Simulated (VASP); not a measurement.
# YbAl3 (Pm-3m) in VASP: single point with r2SCAN

Aim: the single point of YbAl3 with r2SCAN.

Everything below comes from runs of VASP 6.6.1. Logs are shortened: lines on timing, memory, paths and dates and some standing lists are left out, and cuts for length are marked.

## Step 1: The cell of the first run

It takes space group Pm-3m (No. 221, cubic). Conventional cell: a = 4.193 Å, b = 4.193 Å, c = 4.193 Å, α = 90.00°, β = 90.00°, γ = 90.00°. Within 3.9 Å of Yb (site symmetry m-3m) lie 12 Al at 2.96 Å. Within 3.9 Å of Al (site symmetry 4/mmm) lie 4 Yb at 2.96 Å and 8 Al at 2.96 Å.

## Step 2: Single point, r2SCAN

POSCAR

```
YbAl3
1.0
    4.1930673897      0.0000000000      0.0000000000
    0.0000000000      4.1930673897      0.0000000000
    0.0000000000      0.0000000000      4.1930673897
Yb Al
1 3
Direct
    0.0000000000      0.0000000000      0.0000000000
    0.0000000000      0.5000000000      0.5000000000
    0.5000000000      0.5000000000      0.0000000000
    0.5000000000      0.0000000000      0.5000000000
```

INCAR.step1

```
  PREC = Accurate
  ENCUT = 520
  ISMEAR = 1
  SIGMA = 0.2
  LREAL = False
  LASPH = True
  NELM = 100
  NBANDS = 24
  GGA = PE
  ALGO = Normal
  EDIFF = 1E-4
  LWAVE = True
  LCHARG = False
```

INCAR.step2

```
  PREC = Accurate
  ENCUT = 520
  EDIFF = 1E-6
  ISMEAR = 1
  SIGMA = 0.2
  LREAL = False
  LASPH = True
  NELM = 100
  ALGO = Normal
  ISIF = 2
  LWAVE = False
  LCHARG = False
  METAGGA = R2SCAN
  LMIXTAU = True
  NBANDS = 24
  ISTART = 1
```

KPOINTS

```
Automatic mesh
0
Gamma
  12 12 12
```

Potentials or basis: VASP PAW PBE potentials, release 64 (Yb, Al).

Started as:

```sh
$ cat potpaw_PBE.64/Yb/POTCAR potpaw_PBE.64/Al/POTCAR > POTCAR
$ cp INCAR.step1 INCAR
$ mpirun -np 1 vasp_std > vasp.out
$ cp INCAR.step2 INCAR
$ mpirun -np 1 vasp_std > vasp.out
```

OUTCAR:

```text
PREC = Accurate
   ENCUT = 520
   EDIFF = 1E-6
   ISMEAR = 1
   LREAL = False
   LASPH = True
   NELM = 100
   ISIF = 2
   METAGGA = R2SCAN
   ISTART = 1

 ion  position               nearest neighbor table
   1  0.000  0.000  0.000-   2 2.96   3 2.96   4 2.96   2 2.96   4 2.96   2 2.96   3 2.96   2 2.96
                             3 2.96   4 2.96   4 2.96   3 2.96
   2  0.000  0.500  0.500-   1 2.96   3 2.96   4 2.96   1 2.96   3 2.96   1 2.96   4 2.96   1 2.96
                             3 2.96   4 2.96   3 2.96   4 2.96
   3  0.500  0.500  0.000-   1 2.96   2 2.96   4 2.96   2 2.96   4 2.96   1 2.96   4 2.96   4 2.96
                             1 2.96   2 2.96   2 2.96   1 2.96
   4  0.500  0.000  0.500-   1 2.96   2 2.96   3 2.96   1 2.96   3 2.96   2 2.96   3 2.96   3 2.96
                             1 2.96   2 2.96   1 2.96   2 2.96

  LATTYP: Found a simple cubic cell.
 ALAT       =     4.1930673897

  Lattice vectors:

 A1 = (   4.1930673897,   0.0000000000,   0.0000000000)
 A2 = (   0.0000000000,   4.1930673897,   0.0000000000)
 A3 = (   0.0000000000,   0.0000000000,   4.1930673897)

Analysis of symmetry for initial positions (statically):
=====================================================================
 Subroutine PRICEL returns:
 Original cell was already a primitive cell.

 Routine SETGRP: Setting up the symmetry group for a
 simple cubic supercell.

 Subroutine GETGRP returns: Found 48 space group operations
 (whereof 48 operations were pure point group operations)
 out of a pool of 48 trial point group operations.

The static configuration has the point symmetry O_h .

Analysis of symmetry for dynamics (positions and initial velocities):
=====================================================================
 Subroutine PRICEL returns:
 Original cell was already a primitive cell.

 Routine SETGRP: Setting up the symmetry group for a
 simple cubic supercell.

 Subroutine GETGRP returns: Found 48 space group operations
 (whereof 48 operations were pure point group operations)
 out of a pool of 48 trial point group operations.

The dynamic configuration has the point symmetry O_h .

 Subroutine INISYM returns: Found 48 space group operations
 (whereof 48 operations are pure point group operations),
 and found     1 'primitive' translations

----------------------------------------------------------------------------------------

                                     Primitive cell

  volume of cell :      73.7217

  direct lattice vectors                    reciprocal lattice vectors
     4.193067390  0.000000000  0.000000000     0.238488893  0.000000000  0.000000000
     0.000000000  4.193067390  0.000000000     0.000000000  0.238488893  0.000000000
     0.000000000  0.000000000  4.193067390     0.000000000  0.000000000  0.238488893

  length of vectors
     4.193067390  4.193067390  4.193067390     0.238488893  0.238488893  0.238488893

  position of ions in fractional coordinates (direct lattice)
     0.000000000  0.000000000  0.000000000
     0.000000000  0.500000000  0.500000000
     0.500000000  0.500000000  0.000000000
     0.500000000  0.000000000  0.500000000

  ion indices of the primitive-cell ions
   primitive index   ion index
                 1           1
                 2           2
                 3           3
                 4           4

----------------------------------------------------------------------------------------

 KPOINTS: Automatic mesh

Automatic generation of k-mesh.
 Grid dimensions read from file:
 generate k-points for:   12   12   12

 Generating k-lattice:

  Cartesian coordinates                     Fractional coordinates (reciprocal lattice)
     0.019874074  0.000000000  0.000000000     0.083333333  0.000000000  0.000000000
     0.000000000  0.019874074  0.000000000     0.000000000  0.083333333  0.000000000
     0.000000000  0.000000000  0.019874074     0.000000000  0.000000000  0.083333333

  Length of vectors
     0.019874074  0.019874074  0.019874074

  Shift w.r.t. Gamma in fractional coordinates (k-lattice)
     0.000000000  0.000000000  0.000000000

 Subroutine IBZKPT returns following result:
 ===========================================

 Found     84 irreducible k-points:

 Following reciprocal coordinates:
            Coordinates               Weight
  0.000000  0.000000  0.000000      1.000000
  0.083333  0.000000  0.000000      6.000000
  0.166667  0.000000  0.000000      6.000000
  0.250000  0.000000  0.000000      6.000000
  0.333333  0.000000  0.000000      6.000000
  0.416667  0.000000  0.000000      6.000000
[... 16 lines left out ...]
  0.333333  0.333333  0.000000     12.000000
  0.416667  0.333333  0.000000     24.000000
 [... further k-points ...]
   k-points           NKPTS =     84   k-points in BZ     NKDIM =     84   number of bands    NBANDS=     24
   number of dos      NEDOS =    301   number of ions     NIONS =      4
   total plane-waves  NPLWV =  32768
   dimension x,y,z NGX =    32 NGY =   32 NGZ =   32
   dimension x,y,z NGXF=    64 NGYF=   64 NGZF=   64
   ions per type =               1   3
   NGX,Y,Z   is equivalent  to a cutoff of  12.69, 12.69, 12.69 a.u.
   NGXF,Y,Z  is equivalent  to a cutoff of  25.37, 25.37, 25.37 a.u.
 SYSTEM =  unknown system
   PREC   = accura    normal or accurate (medium, high low for compatibility)
   ISTART =      1    job   : 0-new  1-cont  2-samecut
   ICHARG =      0    charge: 1-file 2-atom 10-const
   ISPIN  =      1    spin polarized calculation?
   LNONCOLLINEAR =      F non collinear calculations
   LSORBIT =      F    spin-orbit coupling
   LASPH  =      T    aspherical Exc in radial PAW
   ENCUT  =  520.0 eV  38.22 Ry    6.18 a.u.   7.80  7.80  7.80*2*pi/ulx,y,z
   NELM   =    100;   NELMIN=  2; NELMDL=  0     # of ELM steps
   EDIFF  = 0.1E-05   stopping-criterion for ELM
   LREAL  =      F    real-space projection
   EDIFFG = 0.1E-04   stopping-criterion for IOM
   NSW    =      0    number of steps for IOM
   IBRION =     -1    ionic relax: 0-MD 1-quasi-New 2-CG
   NFREE  =      0    steps in history (QN), initial steepest desc. (CG)
   ISIF   =      2    stress and relaxation
   ISYM   =      2    0-nonsym 1-usesym 2-fastsym
   POTIM  = 0.5000    time-step for ionic-motion
   TEBEG  =    0.0;   TEEND  =   0.0 temperature during run
   PSTRESS=    0.0 pullay stress
   NELECT =      33.0000    total number of electrons
   NUPDOWN=      -1.0000    fix difference up-down
   EMIN   =  10.00;   EMAX   =-10.00  energy-range for DOS
   EFERMI =   0.00;   METHOD = LEGACY
   ISMEAR =     1;   SIGMA  =   0.20  broadening in eV -4-tet -1-fermi 0-gaus
   EFERMI_NEDOS =   21; number of points for ismear=-14 and -15
   IALGO  =     38    algorithm
   IMIX   =      4    mixing-type and parameters
     AMIX     =   0.40;   BMIX     =  1.00
     AMIX_MAG =   1.60;   BMIX_MAG =  1.00
  volume/ion in A,a.u.               =      18.43       124.37
  Fermi-wavevector in a.u.,A,eV,Ry     =   1.252317  2.366536 21.337990  1.568298
  Thomas-Fermi vector in A             =   2.386223
   LORBIT       =      0    0 simple, 1 ext, 2 COOP (PROOUT), +10 PAW based schemes
   METAGGA = R2SCAN    functional components
   LHFCALC =     F    Hartree Fock is set to
   AEXX    =    0.0000 exact exchange contribution
   IVDW    =     0    specifies the selected vdW correction
   LEPSILON=     F    determine dielectric tensor
   LRPA    =     F    only Hartree local field effects (RPA)
 non-spin polarized calculation
 Methfessel and Paxton  Order N= 1 SIGMA  =   0.20
  energy-cutoff  :      520.00
  volume of cell :       73.72
 maximum number of plane-waves:      2008
 NGX is ok and might be reduce to    32
   NGX = 15   NGY = 15   NGZ = 15

 number of electron      32.9999989 magnetization

 Free energy of the ion-electron system (eV)
  ---------------------------------------------------
  ext. energy  EPLUGINS =         0.00000000
  ---------------------------------------------------
  free energy    TOTEN  =       -57.28719104 eV

  energy without entropy =      -57.39092505  energy(sigma->0) =      -57.32176904

 E-fermi :   5.7918     XC(G=0): -11.3201

 val. band max:        5.7892632400   @ k =   0.5000   0.4167   0.0833
 cond. band min:       5.8043208545   @ k =   0.1667   0.0833   0.0833
 fundamental gap:      0.0150576145
 Fermi energy:         5.7917965196

 k-point     1 :       0.0000    0.0000    0.0000
  band No.  band energies     occupation
      1     -46.7416      2.00000
      2     -18.4342      2.00000
      3     -18.4342      2.00000
      4     -18.4342      2.00000
      5      -4.1014      2.00000
      6       3.4109      2.00000
[... 16 lines left out ...]
     23      11.3565      0.00000
     24      11.3565      0.00000

 k-point     2 :       0.0833    0.0000    0.0000
  band No.  band energies     occupation
      1     -46.7415      2.00000
      2     -18.4399      2.00000
      3     -18.4337      2.00000
      4     -18.4337      2.00000
      5      -4.0299      2.00000
      6       2.8775      2.00000
[... 16 lines left out ...]
     23      11.6856      0.00000
     24      11.6856      0.00000

 k-point     3 :       0.1667    0.0000    0.0000
  band No.  band energies     occupation
      1     -46.7413      2.00000
      2     -18.4557      2.00000
      3     -18.4324      2.00000
      4     -18.4324      2.00000
      5      -3.8174      2.00000
      6       1.9605      2.00000
[... 16 lines left out ...]
     23      12.4776      0.00000
     24      12.4776      0.00000
[... 514 lines left out ...]
 k-point    23 :       0.3333    0.3333    0.0000
  band No.  band energies     occupation
      1     -46.7397      2.00000
      2     -18.4906      2.00000
      3     -18.4881      2.00000
      4     -18.4234      2.00000
      5      -2.0334      2.00000
      6       0.7835      2.00000
[... 16 lines left out ...]
     23      11.5486      0.00000
     24      11.7047      0.00000

 k-point    24 :       0.4167    0.3333    0.0000
  band No.  band energies     occupation
      1     -46.7395      2.00000
      2     -18.5040      2.00000
      3     -18.4872      2.00000
      4     -18.4222      2.00000
      5      -1.5676      2.00000
      6       0.1382      2.00000
[... 16 lines left out ...]
     23      11.9452      0.00000
     24      12.0692      0.00000

 [... further k-points ...]

------------------------ aborting loop because EDIFF is reached ----------------------------------------

  FORCE on cell =-STRESS in cart. coord.  units (eV):
  Direction    XX          YY          ZZ          XY          YZ          ZX
  --------------------------------------------------------------------------------------
  -------------------------------------------------------------------------------------
  Total       -0.0297769     -0.0297769     -0.0297769      0.0000000      0.0000000     -0.0000000
  in kB       -0.6471349     -0.6471349     -0.6471349      0.0000000      0.0000000     -0.0000000
  external PRESSURE =      -0.6471349 kB  Pullay stress =       0.0000000 kB

 VOLUME and BASIS-vectors are now :
 -----------------------------------------------------------------------------
  energy-cutoff  :      520.00
  volume of cell :       73.72
      direct lattice vectors                 reciprocal lattice vectors
     4.193067390  0.000000000  0.000000000     0.238488893  0.000000000  0.000000000
     0.000000000  4.193067390  0.000000000     0.000000000  0.238488893  0.000000000
     0.000000000  0.000000000  4.193067390     0.000000000  0.000000000  0.238488893

 POSITION                                       TOTAL-FORCE (eV/Angst)
 -----------------------------------------------------------------------------------
      0.00000      0.00000      0.00000         0.000000      0.000000      0.000000
      0.00000      2.09653      2.09653         0.000000      0.000000      0.000000
      2.09653      2.09653      0.00000         0.000000      0.000000      0.000000
      2.09653      0.00000      2.09653         0.000000      0.000000      0.000000
 -----------------------------------------------------------------------------------
    total drift:                                0.000000      0.000000      0.000000

  FREE ENERGIE OF THE ION-ELECTRON SYSTEM (eV)
  ---------------------------------------------------
  free  energy   TOTEN  =       -57.2871910402 eV

  energy  without entropy=      -57.3909250542  energy(sigma->0) =      -57.32176904
```

Wall time 11 min (1 thread of Intel Xeon Platinum 8259CL at 2.50GHz (Skylake/Cascade Lake), shared host); peak memory 0.31 GiB.

What came out:

| Quantity | Value |
| --- | --- |
| Free energy | -57.2872 eV |
| Pressure | -0.1 GPa |
| Band gap on the k mesh | zero (an odd number of electrons rules out a gap without spin polarisation) |

Caveat: the PAW data sets were made with another functional, which shifts forces and pressure a little; spin-orbit coupling is left out, which moves the levels of the heavy elements.
